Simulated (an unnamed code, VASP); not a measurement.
# Se (Selenium): VASP beside the unnamed code, part 3 of 3

Aim: how closely do two programs agree when they are given the same cell, functional and k mesh? The structure shown comes from an earlier run, which isn't shown and may have moved the atoms alone.

VASP 6.6.1 and the unnamed code.

So far: Starting point; the unnamed code: elastic constants, LDA, pair 1; VASP: elastic constants, LDA, pair 1; Differences.

### Step 5. The unnamed code: elastic constants, LDA, pair 2

Level of this step: the unnamed code beside VASP: Kohn-Sham DFT, plane waves, LDA (unnamed code).

Elastic constants are differences of stresses under small strains, so they test the stress and the mesh. The cell compared in this pair holds 69.00 Å³, against 69.28 Å³ for the pair before.

The structure shown comes from an earlier run, which isn't shown and may have moved the atoms alone.

File input.yaml:

```yaml
crystal:
  lattice:
    - [3.9468274573, 0.0, 0.0]
    - [-1.9734137286, 3.4180528423, 0.0]
    - [0.0, 0.0, 5.1149930387]
  atoms:
    - { symbol: Se, position: [0.2559377654, 0.0, 0.3333333333] }
    - { symbol: Se, position: [0.0, 0.2559377654, 0.6666666667] }
    - { symbol: Se, position: [0.7440622346, 0.7440622346, 0.0] }
kpoints:
  mp_grid: { grid: [6, 6, 6] }
hamiltonian:
  xc: lda
scf:
  occupations: { method: gaussian, width: 0.02 }
output:
  forces: true
  stress: true
  eigenvalues: true
basis:
  ecutwfc: 290.0
elastic:
  mode: relaxed_ion
  stencil: two_point
```

Command:

```console
$ dft run input.yaml --threads 4 --pin off --max-ram 8192MiB --backend cpu --events-out ev --progress --plain --runs-dir out
```

Numbers of over 12 decimals in the logs are rounded to 6 here.

The log of the run:

```text
Warning: basis.ecutwfc = 290 eV is below the records' recommended 420 eV, and the density's cutoff is lower with it unless basis.ecutrho_ratio is high enough to keep the records' density cutoff: compare with a run at a higher cutoff
[...]
Crystal: 3 atoms, lattice volume = 69.004 Å³
Basis set: ecut = 290 eV, 747 PW (Γ)
[...]
2.000e-3       0.2213      -16149.6332477       2    7472    818   relax 3 steps, max|allowed force component| 6.73e-7 eV/Å
[...]
δ    σ_23 (GPa)             F (eV)   n_scf  n_hpsi   n_pw
    -2.000e-3      -0.0923      -16149.6339356       2   14994    812   relax 4 steps, max|allowed force component| 1.46e-6 eV/Å
     2.000e-3       0.0933      -16149.6339275       2   15025    812   relax 3 steps, max|allowed force component| 1.17e-6 eV/Å
[key lines of the parts left out:]
SCF converged after 7 iterations
Free energy (F): -16149.633681 eV
Fermi energy:    9.268108 eV
P = ⅓ Tr σ = -0.0150 GPa (-0.150 kbar)
```

Elapsed: 29 s, on 4 threads of Arm Neoverse V2, shared host; peak memory 0.34 GiB.

### Step 6. VASP: elastic constants, LDA, pair 2

The same cell, functional (in two slightly different forms), mesh and smearing now go to VASP, with its own data sets.

File INCAR:

```
SYSTEM = Se
PREC = Accurate
ENCUT = 500
EDIFF = 1E-08
NELM = 120
ISMEAR = 0
SIGMA = 0.02
LREAL = .FALSE.
ALGO = Normal
GGA = PW92
NBANDS = 15
LORBIT = 11
LWAVE = .FALSE.
LCHARG = .FALSE.
ISIF = 3
IBRION = 6
NFREE = 2
POTIM = 0.015
NSW = 1
LASPH = .TRUE.
GGA_COMPAT = .FALSE.
EFERMI = MIDGAP
KPAR = 2
KBLOWUP = .FALSE.
```

File POSCAR:

```
Se
1.0
    3.9468274573      0.0000000000      0.0000000000
   -1.9734137286      3.4180528424      0.0000000000
    0.0000000000      0.0000000000      5.1149930387
Se
3
Direct
    0.2559362681      1.0000000000      0.3333333333
    0.0000000000      0.2559362681      0.6666666667
    0.7440637319      0.7440637319      0.0000000000
```

File KPOINTS:

```
Automatic mesh
0
Gamma
6 6 6
0 0 0
```

Potentials, in the order of the species: Se (LDA family, release 64).

Command:

```console
$ mpirun -np 2 vasp_std
```

The log of the run:

```text
[banner, memory and clock lines left out]
running    2 mpi-ranks, on    1 nodes
[...]
[... a notice as in an earlier step ...]

 LDA part: xc-table for (Slater(with rela. corr.)+PW92), standard interpolation
 POSCAR, INCAR and KPOINTS ok, starting setup
[...]
WARNING: random wavefunctions but no delay for mixing, default for NELMDL
 entering main loop
       N       E                     dE             d eps       ncg     rms          rms(c)
DAV:   1     0.775877413141E+02    0.77588E+02   -0.72501E+03  1020   0.978E+02
DAV:   2    -0.773939361844E+01   -0.85327E+02   -0.81396E+02  1379   0.165E+02
DAV:   3    -0.125231620659E+02   -0.47838E+01   -0.47618E+01  1209   0.437E+01
DAV:   4    -0.125560110842E+02   -0.32849E-01   -0.32837E-01  1377   0.426E+00
[...]
DAV:  12    -0.124694327175E+02    0.24951E-06   -0.74639E-07  1160   0.544E-03    0.116E-03
DAV:  13    -0.124694326978E+02    0.19657E-07   -0.13071E-07  1391   0.207E-03    0.318E-04
DAV:  14    -0.124694326967E+02    0.11219E-08   -0.22708E-08   958   0.955E-04
   1 F= -.12469433E+02 E0= -.12469433E+02  d E =-.502153E-25
[... from here on, the cycles between the ionic steps are left out ...]
   2 F= -.12466064E+02 E0= -.12466064E+02  d E =-.812584E-30
   3 F= -.12463863E+02 E0= -.12463863E+02  d E =-.464418E-17
  10 F= -.12465772E+02 E0= -.12465772E+02  d E =-.633569E-22
  11 F= -.12465868E+02 E0= -.12465868E+02  d E =-.161430E-22
  12 F= -.12465826E+02 E0= -.12465826E+02  d E =-.489665E-22
  13 F= -.12465825E+02 E0= -.12465825E+02  d E =-.489873E-22
  14 F= -.12469176E+02 E0= -.12469176E+02  d E =-.235721E-25
  15 F= -.12468582E+02 E0= -.12468582E+02  d E =-.165540E-24
  16 F= -.12469025E+02 E0= -.12469025E+02  d E =-.308603E-23
  17 F= -.12469025E+02 E0= -.12469025E+02  d E =-.309162E-23
  18 F= -.12468592E+02 E0= -.12468592E+02  d E =-.655527E-23
  19 F= -.12468590E+02 E0= -.12468590E+02  d E =-.655279E-23
 Finite differences progress:
  Degree of freedom:   9/  9
  Displacement:        2/  2
  Total:              18/ 18
```

Hardware: 2 MPI ranks of Intel Xeon Platinum 8375C at 2.90GHz (Ice Lake), shared host.

From OUTCAR (step 6):

```text
  Total        0.0676159      0.0664475      0.1216423      0.0430043      0.0008577      0.1108630
  in kB        1.5699551      1.5428269      2.8243799      0.9985048      0.0199152      2.5740986
  external PRESSURE =       1.9790540 kB  Pullay stress =       0.0000000 kB

 POSITION                                       TOTAL-FORCE (eV/Angst)
 -----------------------------------------------------------------------------------
      1.01014      0.00000      1.69000         0.020862      0.009337      0.112306
     -0.50507      0.87480      3.41000        -0.002344      0.012475     -0.055023
      1.46835      2.54325      0.00000        -0.018518     -0.021812     -0.057284
 -----------------------------------------------------------------------------------
    total drift:                                0.000055      0.000007     -0.000139

  FREE ENERGIE OF THE ION-ELECTRON SYSTEM (eV)
  ---------------------------------------------------
  free  energy   TOTEN  =       -12.4685902127 eV

  energy  without entropy=      -12.4685902127  energy(sigma->0) =      -12.46859021

[... 3 further parts left out ...]
[key lines of the parts left out:]
E-fermi :   4.6225
```

Levels, forces or a CONTCAR printed for this step are those of its last displaced cell, not of the structure at rest.

### Step 7. Comparison

What differs besides the data sets and the points named for the pairs above, as far as they apply: the data sets hold 48 valence electrons in the unnamed code (on its default PAW (the set named soft_2) files) and 18 in VASP; the cutoff is 290 eV in the unnamed code and 500 eV in VASP; the unnamed code's log warns that its cutoff lies below the recommended one. Total energies have different zeros and are not compared.

Compared:

| quantity | unnamed code | VASP | difference |
| --- | --- | --- | --- |
| C11 (GPa) | 48.4 | 51.2 | -5.58 % |
| C22 (GPa) | 48.4 | 51.2 | -5.58 % |
| C33 (GPa) | 115.0 | 118.1 | -2.55 % |
| C12 (GPa) | 13.8 | 15.1 | -8.63 % |
| C13 (GPa) | 34.8 | 36.4 | -4.56 % |
| C23 (GPa) | 34.8 | 36.4 | -4.56 % |
| C44 (GPa) | 46.4 | 47.2 | -1.65 % |
| C55 (GPa) | 46.4 | 47.2 | -1.65 % |
| C66 (GPa) | 17.3 | 18.1 | -4.31 % |

### Step 8. Outcome

* difference in C13 (elastic constants, LDA, pair 1): -1.5 %
* difference in C12 (elastic constants, LDA, pair 2): -8.6 %

What this shows: The difference in C12 is -8.6 % (elastic constants, LDA, pair 2), beyond the 5 % picked in this series as the mark of a large difference. The data sets hold unlike numbers of valence electrons (48 in the unnamed code and 18 in VASP), so part of the differences may come from the potentials. VASP runs on this material, other cells and data sets included, that failed, so that no pair exists: elastic constants, LDA (crashed). How closely two codes agree says nothing of how well the functional describes the real material.

[Lines on the potential files, build, host, timing and source positions are cut from VASP's logs without a mark.]

[Logs are printed without paths, hosts, clocks, repeated set-up lines and the standing remarks that a program may print on its own settings, such as how far it seeks lower states.]

[Hosts, paths, dates, database ids (printed as entryN), source tags and the programs' standing remarks are cut or masked in the printed files.]

[VASP runs that did not converge can be left out without a line of their own.]
